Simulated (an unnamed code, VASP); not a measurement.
# TiSe2: VASP beside the unnamed code

One calculation is typed for both programs; each brings its own data sets and cutoff. How far apart do they land?

Calculated with the unnamed code; plane waves, with VASP 6.6.1 beside it; single point at PBEsol.

**1. The starting structure**

Symmetry: P-3m1, No. 164, trigonal system. Conventional cell: a = 3.536 Å, b = 3.536 Å, c = 6.004 Å, α = 90.00°, β = 90.00°, γ = 120.00°. Nearest to Se lie 3 Ti at 2.55 Å. Nearest to Ti lie 6 Se at 2.55 Å. Farther neighbours and most contacts between anions are not listed.

**2. The unnamed code: single point, PBEsol**

The unnamed code runs on its default PAW (the set named soft_2) files.

A single point gives forces, pressure and levels at one fixed geometry, so differences don't come from the geometry; what else differs is listed under the comparison.

The input, input.yaml:

```yaml
crystal:
  lattice:
    - [3.536, 0.0, 0.0]
    - [-1.768, 3.0622658278, 0.0]
    - [0.0, 0.0, 6.004]
  atoms:
    - { symbol: Se, position: [0.6666666667, 0.3333333333, 0.7448] }
    - { symbol: Se, position: [0.3333333333, 0.6666666667, 0.2552] }
    - { symbol: Ti, position: [0.0, 0.0, 0.0] }
hamiltonian:
  xc: pbesol
  pseudopotentials: { kind: paw }
kpoints:
  mp_grid: { grid: [8, 8, 4] }
scf:
  occupations: { method: gaussian, width: 0.05 }
  n_extra_bands: 4
output:
  forces: true
  stress: true
  eigenvalues: true
```

Started as:

```console
> dft run input.yaml --threads 2 --pin off --max-ram 4608MiB --backend cpu --events-out ev --progress --plain --runs-dir out
```

Numbers of over 12 decimals in the logs are rounded to 6 here.

Output:

```text
scf.n_extra_bands = 4 over 22 filled bands (N_el = 44.0): the run solves 26 bands
Engine: dft, aarch64-unknown-linux-gnu
Pseudopotentials: kind: paw
Pseudopotential: Se, paw, valence charge 16, recommended cutoff 420 eV (normal), Se.paw
Pseudopotential: Ti, paw, valence charge 12, recommended cutoff 420 eV (normal), Ti.paw
Functional definition: PBEsol
  exchange = pbesol_x
  correlation = pbesol_c
Crystal: 3 atoms, lattice volume = 65.012 Å³
Basis set: ecut = 420 eV, 1287 PW (Γ), exchange–correlation on 48×48×90 points (8 copies of the dense FFT grid, shifted against one another)
Bands: 26, of which v1, the nominal top of the filled ones, is band 22 counted from 1 (21 counted from 0)
Symmetry: 12 space group operations
Space group: P-3m1 (ITA 164), of the structure as read, at distance tolerance 4.0e-5 Å
k-points: 35 of 256
Non-local potential: Se, projectors of the file, l = 0: 2, l = 1: 2, l = 2: 3, l = 3: 1
Non-local potential: Ti, projectors of the file, l = 0: 3, l = 1: 2, l = 2: 3, l = 3: 1
PAW form: soft (Blöchl's): semilocal exchange-correlation on the pseudo side does not see the compensation charge
PAW frozen core: Se, regenerated for the run's functional, and the local potential with it (the file was generated under x = pbe(κ = 0.804, μ = 0.219515), c = pbe(β = 0.066725))
PAW frozen core: Ti, regenerated for the run's functional, and the local potential with it (the file was generated under x = pbe(κ = 0.804, μ = 0.219515), c = pbe(β = 0.066725))
PAW one-centre angular grid: Se, 590 points (default); XC on 64 Gauss nodes
PAW one-centre angular grid: Ti, 590 points (default); XC on 64 Gauss nodes
Initial density: superposition of atomic densities (neutral atoms: chi_scale 0, normalization atom), corrected by the library's trained network
Initial wavefunctions: pseudopotential atomic-orbital guess
Functional: x = pbesol(κ = 0.804, μ = 0.123457), c = pbesol(β = 0.046)
SCF iter   1: F=—  HF=-13325.728972 eV  |F-HF|=—  |Δ(HF+E_count)|=         —  Δρ=4.14e-3  dr2=1.18e-2  ethr=1.77e-3  ⟨swp⟩=5.5  Hψ=3432  notcnv=0
preconditioner: auto → LDOS  [metal: Δε(μ)=0.007 eV  Ē_g=6.851 eV  σ=0.050 eV  W_gap=0.08  n_scr=22 (ndim 8)  ℏωp=18.4 eV  f_vac=0.032  D(μ)=1.60/eV (n_scr^D=10)  β→1.0]
SCF iter   2: F=—  HF=-13325.727870 eV  |F-HF|=—  |Δ(HF+E_count)|=   1.10e-3  Δρ=2.67e-3  dr2=5.22e-3  ethr=2.68e-5  ⟨swp⟩=2.0  Hψ=2098  notcnv=0  defer=2
SCF iter   3: F=—  HF=-13325.726691 eV  |F-HF|=—  |Δ(HF+E_count)|=   1.18e-3  Δρ=5.85e-4  dr2=2.86e-4  ethr=1.19e-5  ⟨swp⟩=2.0  Hψ=1781  notcnv=0  defer=2
SCF iter   4: F=—  HF=-13325.726665 eV  |F-HF|=—  |Δ(HF+E_count)|=   2.59e-5  Δρ=1.05e-4  dr2=9.78e-6  ethr=6.50e-7  ⟨swp⟩=2.1  Hψ=1078  notcnv=0  defer=2
SCF iter   5: F=—  HF=-13325.726669 eV  |F-HF|=—  |Δ(HF+E_count)|=   4.32e-6  Δρ=4.03e-5  dr2=1.25e-6  ethr=2.22e-8  ⟨swp⟩=2.0  Hψ=1636  notcnv=0  defer=2
SCF iter   6: F=-13325.726669 eV  HF=-13325.726669 eV  |F-HF|=3.64e-9  |Δ(HF+E_count)|=   1.02e-7  Δρ=9.72e-6  dr2=5.29e-8  ethr=2.27e-10  ⟨swp⟩=3.3  Hψ=3566  notcnv=0
SCF 1 converged in 6 iterations: F = -13325.726669 eV  dr2 = 5.29e-8
  greatest PAW one-centre occupation: 1.000 electrons in one spin orbital (limit 2), on the Se atom at site 1 (counted from 0), in its partial waves of l = 2
SCF converged after 6 iterations
Free energy (F): -13325.726669 eV
Harris-Foulkes:  -13325.726669 eV  (|F-HF|=3.64e-9)
Internal energy: -13325.724815 eV  (E = F + TS)
E sigma→0 (E₀):  -13325.725742 eV
Entropy (-TS):   -0.001855 eV (-0.618 meV/atom)
Fermi energy:    9.546438 eV
--- Per-component energies (eV) ---
  E_band       = -927.658575
  E_kinetic    = 508.672382
  E_local      = -5783.429714  (includes V_loc(G=0)·N_el)
  E_nonlocal   = -1177.445195
  E_hartree    = 2788.118872
  E_xc         = -304.065730
  E_vxc        = -318.612522  (∫ρ·V_xc dr)
  E_paw        = -4757.083807  (= ΣΔE_a)
  E_vpaw       = 266.917321  (= ΣTr[D̂ρ^β])
  E_aug_tail   = -0.001092  (compensation charges beyond the density's cutoff)
  E_ewald      = -4602.646816
  E_core_change = 2.156285  (= ΣΔE_core)
  E_smearing   = -0.001855  (= −TS)
  E_closure    = 0.000000  (closes the sum)
  Σ components = -13325.726669   (vs F -13325.726669, Δ=0.00e0)
--- Forces (eV/Å), atoms counted from 1 ---
  atom   1  Se     0.00000000     0.00000000     0.09173459
  atom   2  Se    -0.00000000    -0.00000000    -0.09173459
  atom   3  Ti     0.00000000     0.00000000     0.00000000
  max |Σ_I F_I| component: 1.31e-31 eV/Å
--- Stress (GPa, compression-positive) ---
       -2.877933      -0.000000      -0.000000
       -0.000000      -2.877933      -0.000000
       -0.000000      -0.000000      -1.512327
  P = ⅓ Tr σ = -2.4227 GPa (-24.227 kbar)
--- Band table (eV; the first three rows and the last of 35) ---
  k-point 0: bands = [... 18 lower, 7.2329, 9.7234, 9.9986, 9.9986, 10.0190, 10.0190, 10.1714, 12.8813]
  k-point 1: bands = [... 18 lower, 7.2604, 8.3425, 9.9023, 9.9023, 9.9941, 9.9941, 10.6370, 13.0474]
  k-point 2: bands = [... 18 lower, 7.2891, 7.2891, 9.7973, 9.7973, 9.9839, 9.9839, 10.7531, 13.2116]
  k-point 34: bands = [... 18 lower, 6.1330, 6.4994, 7.3842, 7.6395, 10.3978, 10.8947, 10.9159, 12.6360]
```

It took 1.9 s on 2 threads of Arm Neoverse V1, shared host; peak memory 0.36 GiB.

The run ends at a pressure of -2.42 GPa, with forces up to 0.092 eV/Å.

**3. VASP: single point, PBEsol**

The same cell, functional, mesh and smearing now go to VASP, with its own data sets and cutoff.

Lines of VASP's logs that name or quote its potential files are left out.

The input, INCAR:

```
SYSTEM = TiSe2
PREC = Accurate
ENCUT = 400
EDIFF = 1E-05
NELM = 100
ISMEAR = 0
SIGMA = 0.05
LREAL = .FALSE.
ALGO = Normal
GGA = PS
NBANDS = 18
LASPH = .TRUE.
LORBIT = 11
LWAVE = .FALSE.
LCHARG = .FALSE.
KPAR = 4
```

The input, POSCAR:

```
TiSe2
1.0
    3.5360000000      0.0000000000      0.0000000000
   -1.7680000000      3.0622658278      0.0000000000
    0.0000000000      0.0000000000      6.0040000000
Se Ti
2 1
Direct
    0.6666666667      0.3333333333      0.7448000000
    0.3333333333      0.6666666667      0.2552000000
    0.0000000000      0.0000000000      0.0000000000
```

The input, KPOINTS:

```
Automatic mesh
0
Gamma
8 8 4
0 0 0
```

Potentials, in the order of the species: Se and Ti_sv (PBE family, release 64).

Started as:

```console
> mpirun -np 4 vasp_std
```

Output:

```text
[banner, memory and clock lines left out]
running    4 mpi-ranks, on    1 nodes
 distrk:  each k-point on    1 cores,    4 groups
 distr:  one band on    1 cores,    1 groups

 POSCAR found type information on POSCAR SeTi
 POSCAR found :  2 types and       3 ions
|                                                                             |
|               ----> ADVICE to this user running VASP <----                  |
|                                                                             |
|     You enforced a specific xc type in the INCAR file but a different       |
|     [... a line on the potential file left out ...]
|     I HOPE YOU KNOW WHAT YOU ARE DOING!                                     |
|                                                                             |

 LDA part: xc-table for (Slater+PW92), standard interpolation
 POSCAR, INCAR and KPOINTS ok, starting setup
 FFT: planning ... GRIDC
 FFT: planning ... GRID_SOFT
 FFT: planning ... GRID
 WAVECAR not read
 entering main loop
       N       E                     dE             d eps       ncg     rms          rms(c)
DAV:   1     0.173371585384E+03    0.17337E+03   -0.99519E+03  1260   0.109E+03
DAV:   2    -0.712703394288E+01   -0.18050E+03   -0.17601E+03  1394   0.300E+02
DAV:   3    -0.220899079443E+02   -0.14963E+02   -0.14768E+02  1772   0.860E+01
DAV:   4    -0.225842014684E+02   -0.49429E+00   -0.49324E+00  1656   0.145E+01
DAV:   5    -0.226025342482E+02   -0.18333E-01   -0.18327E-01  1858   0.237E+00    0.125E+01
DAV:   6    -0.210811092804E+02    0.15214E+01   -0.33661E+01  1436   0.439E+01    0.110E+01
DAV:   7    -0.197565626465E+02    0.13245E+01   -0.22359E+01  1604   0.322E+01    0.495E+00
DAV:   8    -0.195006044187E+02    0.25596E+00   -0.30294E+00  1388   0.133E+01    0.206E+00
DAV:   9    -0.194451735814E+02    0.55431E-01   -0.33633E-01  1434   0.439E+00    0.518E-01
DAV:  10    -0.194446835254E+02    0.49006E-03   -0.27735E-02  1594   0.122E+00    0.247E-01
DAV:  11    -0.194452215744E+02   -0.53805E-03   -0.12557E-02  1660   0.735E-01    0.205E-01
DAV:  12    -0.194444098909E+02    0.81168E-03   -0.38325E-03  1650   0.415E-01    0.393E-02
DAV:  13    -0.194444124171E+02   -0.25261E-05   -0.60674E-05  1456   0.566E-02
   1 F= -.19444412E+02 E0= -.19443523E+02  d E =-.177902E-02
```

OUTCAR, selected parts (step 3):

```text
ion  position               nearest neighbor table
   1  0.667  0.333  0.745-   3 2.55   3 2.55   3 2.55
   2  0.333  0.667  0.255-   3 2.55   3 2.55   3 2.55
   3  0.000  0.000  0.000-   1 2.55   2 2.55   1 2.55   2 2.55   1 2.55   2 2.55

  LATTYP: Found a hexagonal cell.
 ALAT       =     3.5360000000
 C/A-ratio  =     1.6979638009

 Subroutine GETGRP returns: Found 12 space group operations
 (whereof 12 operations were pure point group operations)

The static configuration has the point symmetry D_3d.

 Found     35 irreducible k-points:

   k-points           NKPTS =     35   k-points in BZ     NKDIM =     35   number of bands    NBANDS=     18

   dimension x,y,z NGX =    24 NGY =   24 NGZ =   40
   dimension x,y,z NGXF=    48 NGYF=   48 NGZF=   80

   ENCUT  =  400.0 eV  29.40 Ry    5.42 a.u.   5.77  5.77  9.79*2*pi/ulx,y,z

   NELECT =      24.0000    total number of electrons

 k-points in reciprocal lattice and weights: Automatic mesh
   0.00000000  0.00000000  0.00000000       0.004
   0.12500000 -0.00000000  0.00000000       0.023
   0.25000000 -0.00000000  0.00000000       0.023
   0.37500000 -0.00000000  0.00000000       0.023
   0.50000000 -0.00000000  0.00000000       0.012
   0.12500000  0.12500000  0.00000000       0.023
   0.25000000  0.12500000  0.00000000       0.047
   0.37500000  0.12500000  0.00000000       0.047
   0.25000000  0.25000000  0.00000000       0.023
[...]
0.25000000  0.25000000  0.50000000       0.023
   0.37500000  0.25000000  0.50000000       0.023

 average (electrostatic) potential at core
       1 -53.1870       2 -53.1870       3 -76.7264

 E-fermi :   4.6859

 k-point     1 :       0.0000    0.0000    0.0000
  band No.  band energies     occupation
    ...
      5      -9.2909      2.00000
      6      -7.8535      2.00000
      7      -0.7092      2.00000
      8       2.3733      2.00000
      9       2.3733      2.00000
     10       4.8721      0.00000
     11       5.1329      0.00000
     12       5.1329      0.00000
     13       5.1666      0.00000
     14       5.1666      0.00000
    ...

 k-point     2 :       0.1250   -0.0000    0.0000
  band No.  band energies     occupation
    ...
      7      -0.4849      2.00000
      8       1.9936      2.00000
      9       2.4188      2.00000
     10       3.6785      2.00000
     11       4.3419      2.00000
     12       4.7607      0.03429
     13       5.1665      0.00000
     14       5.7342      0.00000
     15       5.8101      0.00000
     16       7.6646      0.00000
    ...

 k-point     3 :       0.2500   -0.0000    0.0000
  band No.  band energies     occupation
    ...
      8       1.2341      2.00000
      9       1.8731      2.00000
     10       2.4882      2.00000
     11       3.6899      2.00000
     12       3.9263      2.00000
     13       4.9824      0.00000
     14       6.0413      0.00000
     15       6.0647      0.00000
     16       7.8475      0.00000
     17       8.0558      0.00000
    ...

  Total       -1.1363733     -1.1363733     -0.5420929      0.0000000     -0.0000000      0.0000000
  in kB      -28.0050136    -28.0050136    -13.3594463      0.0000000     -0.0000000      0.0000000
  external PRESSURE =     -23.1231578 kB  Pullay stress =       0.0000000 kB

  energy-cutoff  :      400.00
  volume of cell :       65.01
      direct lattice vectors                 reciprocal lattice vectors
     3.536000000  0.000000000  0.000000000     0.282805430  0.163277791  0.000000000
    -1.768000000  3.062265828  0.000000000     0.000000000  0.326555582  0.000000000
     0.000000000  0.000000000  6.004000000     0.000000000  0.000000000  0.166555630

 POSITION                                       TOTAL-FORCE (eV/Angst)
 -----------------------------------------------------------------------------------
      1.76800      1.02076      4.47178        -0.000000     -0.000000      0.064667
     -0.00000      2.04151      1.53222         0.000000      0.000000     -0.064667
      0.00000      0.00000      0.00000        -0.000000      0.000000      0.000000
 -----------------------------------------------------------------------------------
    total drift:                               -0.000000     -0.000000      0.000000

  FREE ENERGIE OF THE ION-ELECTRON SYSTEM (eV)
  ---------------------------------------------------
  free  energy   TOTEN  =       -19.4444124171 eV

  energy  without entropy=      -19.4426334014  energy(sigma->0) =      -19.44352291

 total charge
# of ion       s       p       d       tot
------------------------------------------
    1        1.474   2.338   0.036   3.847
    2        1.474   2.338   0.036   3.847
    3        2.180   6.161   1.843  10.184
--------------------------------------------------
tot          5.127  10.837   1.915  17.879

[... 3 further parts left out ...]
```

This run has no spin polarisation, although Ti can carry a moment.

**4. Differences**

Known differences besides the PAW data sets themselves: the data sets hold 44 valence electrons in the unnamed code (default PAW (the set named soft_2) files) and 24 in VASP; the cutoff is 420 eV in the unnamed code and 400 eV in VASP; the unnamed code makes its cores anew for this functional, VASP keeps those of its PBE data sets. Total energies have different zeros and are not compared.

The two programs side by side:

```
      quantity  unnamed  VASP  difference
pressure (GPa)   -2.42  -2.31       -0.11
```

Forces (eV/Å; atoms numbered as in POSCAR):

```
atom       unnamed x, y, z          VASP x, y, z
 Se1   0.000, 0.000, 0.092   0.000, 0.000, 0.065
 Se2  0.000, 0.000, -0.092  0.000, 0.000, -0.065
 Ti3   0.000, 0.000, 0.000   0.000, 0.000, 0.000
```

The forces differ by 13 meV/Å r.m.s., which is 41.9 % of the r.m.s. force of 0.03 eV/Å (both taken over all components).

**5. Looking for the cause**

The difference is large enough to ask for its cause, so further runs change the set-up of one program at a time, as the table lists.

```
                                                           run  r.m.s. force difference (meV/Å)
                                                      as above                               13
cores kept as stored, as VASP does, whose cores stay as stored                               10
                            unnamed's all-electron LAPW method                               13
                      unnamed's larger PAW set (cutoff 910 eV)                               12
                   norm-conserving potentials (cutoff 1170 eV)                               14
```

Wall times of the further runs, in the table's order: the unnamed code 1.9 s, the unnamed code 15 s, the unnamed code 8.1 s and the unnamed code 6.3 s, on 2 threads of Arm Neoverse V1, shared host.

**6. What came out**

| Quantity | Value |
| --- | --- |
| r.m.s. force difference (single point, PBEsol) | 13 meV/Å |

What this shows: The r.m.s. force difference is 13 meV/Å (single point, PBEsol), beyond the 12 meV/Å picked in this series as the mark of a large difference. For single point, PBEsol: no further run halves the r.m.s. force difference; only the unnamed code's side was varied, and the unnamed code's runs with other potentials lie closer to each other than to VASP, which for this quantity points to VASP's side; this was not tested here. The all-electron run, which needs no data set, lies 13 meV/Å from VASP, against 13 for the unnamed code's PAW result. Differences of this kind measure data sets and numerical settings, not the functional's error against experiment.

[Lines on the potential files, build, host, timing and source positions are cut from VASP's logs without a mark.]

[Logs are printed without paths, hosts, clocks, repeated set-up lines and the standing remarks that a program may print on its own settings, such as how far it seeks lower states.]

[Hosts, paths, dates, database ids (printed as entryN), source tags and the programs' standing remarks are cut or masked in the printed files.]
